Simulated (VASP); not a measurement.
Problem. What does PBE GGA, VASP's PBE PAW potentials (set 64) (VASP) give for Cu3Au (L1_2)?

Solution. 
```json
{
  "space_group": "Pm-3m (221)",
  "cell": "a = b = c = 3.7775 Å, α = β = γ = 90.00°",
  "volume_per_atom": "13.48 Å^3/atom",
  "band gap (over mesh and band path)": "none (metal, semimetal or under 0.01 eV)",
  "density": "11.94 g/cm³"
}
```
Measured: a 3.750 Å (computed value off by +0.7 %), as given by Niraj K. Nepal et al., Physical Review B (2019), arXiv:1905.09348. The calculation is for a static lattice, while the measured a holds thermal and zero-point effects, which are part of the difference. Unless said otherwise, spin-orbit coupling is left out, though it shifts the bands of the heavy elements here.

The compound is Cu3Au in the L1_2 structure. It was relaxed first. Symmetry was kept, so distortions that lower it aren't found.
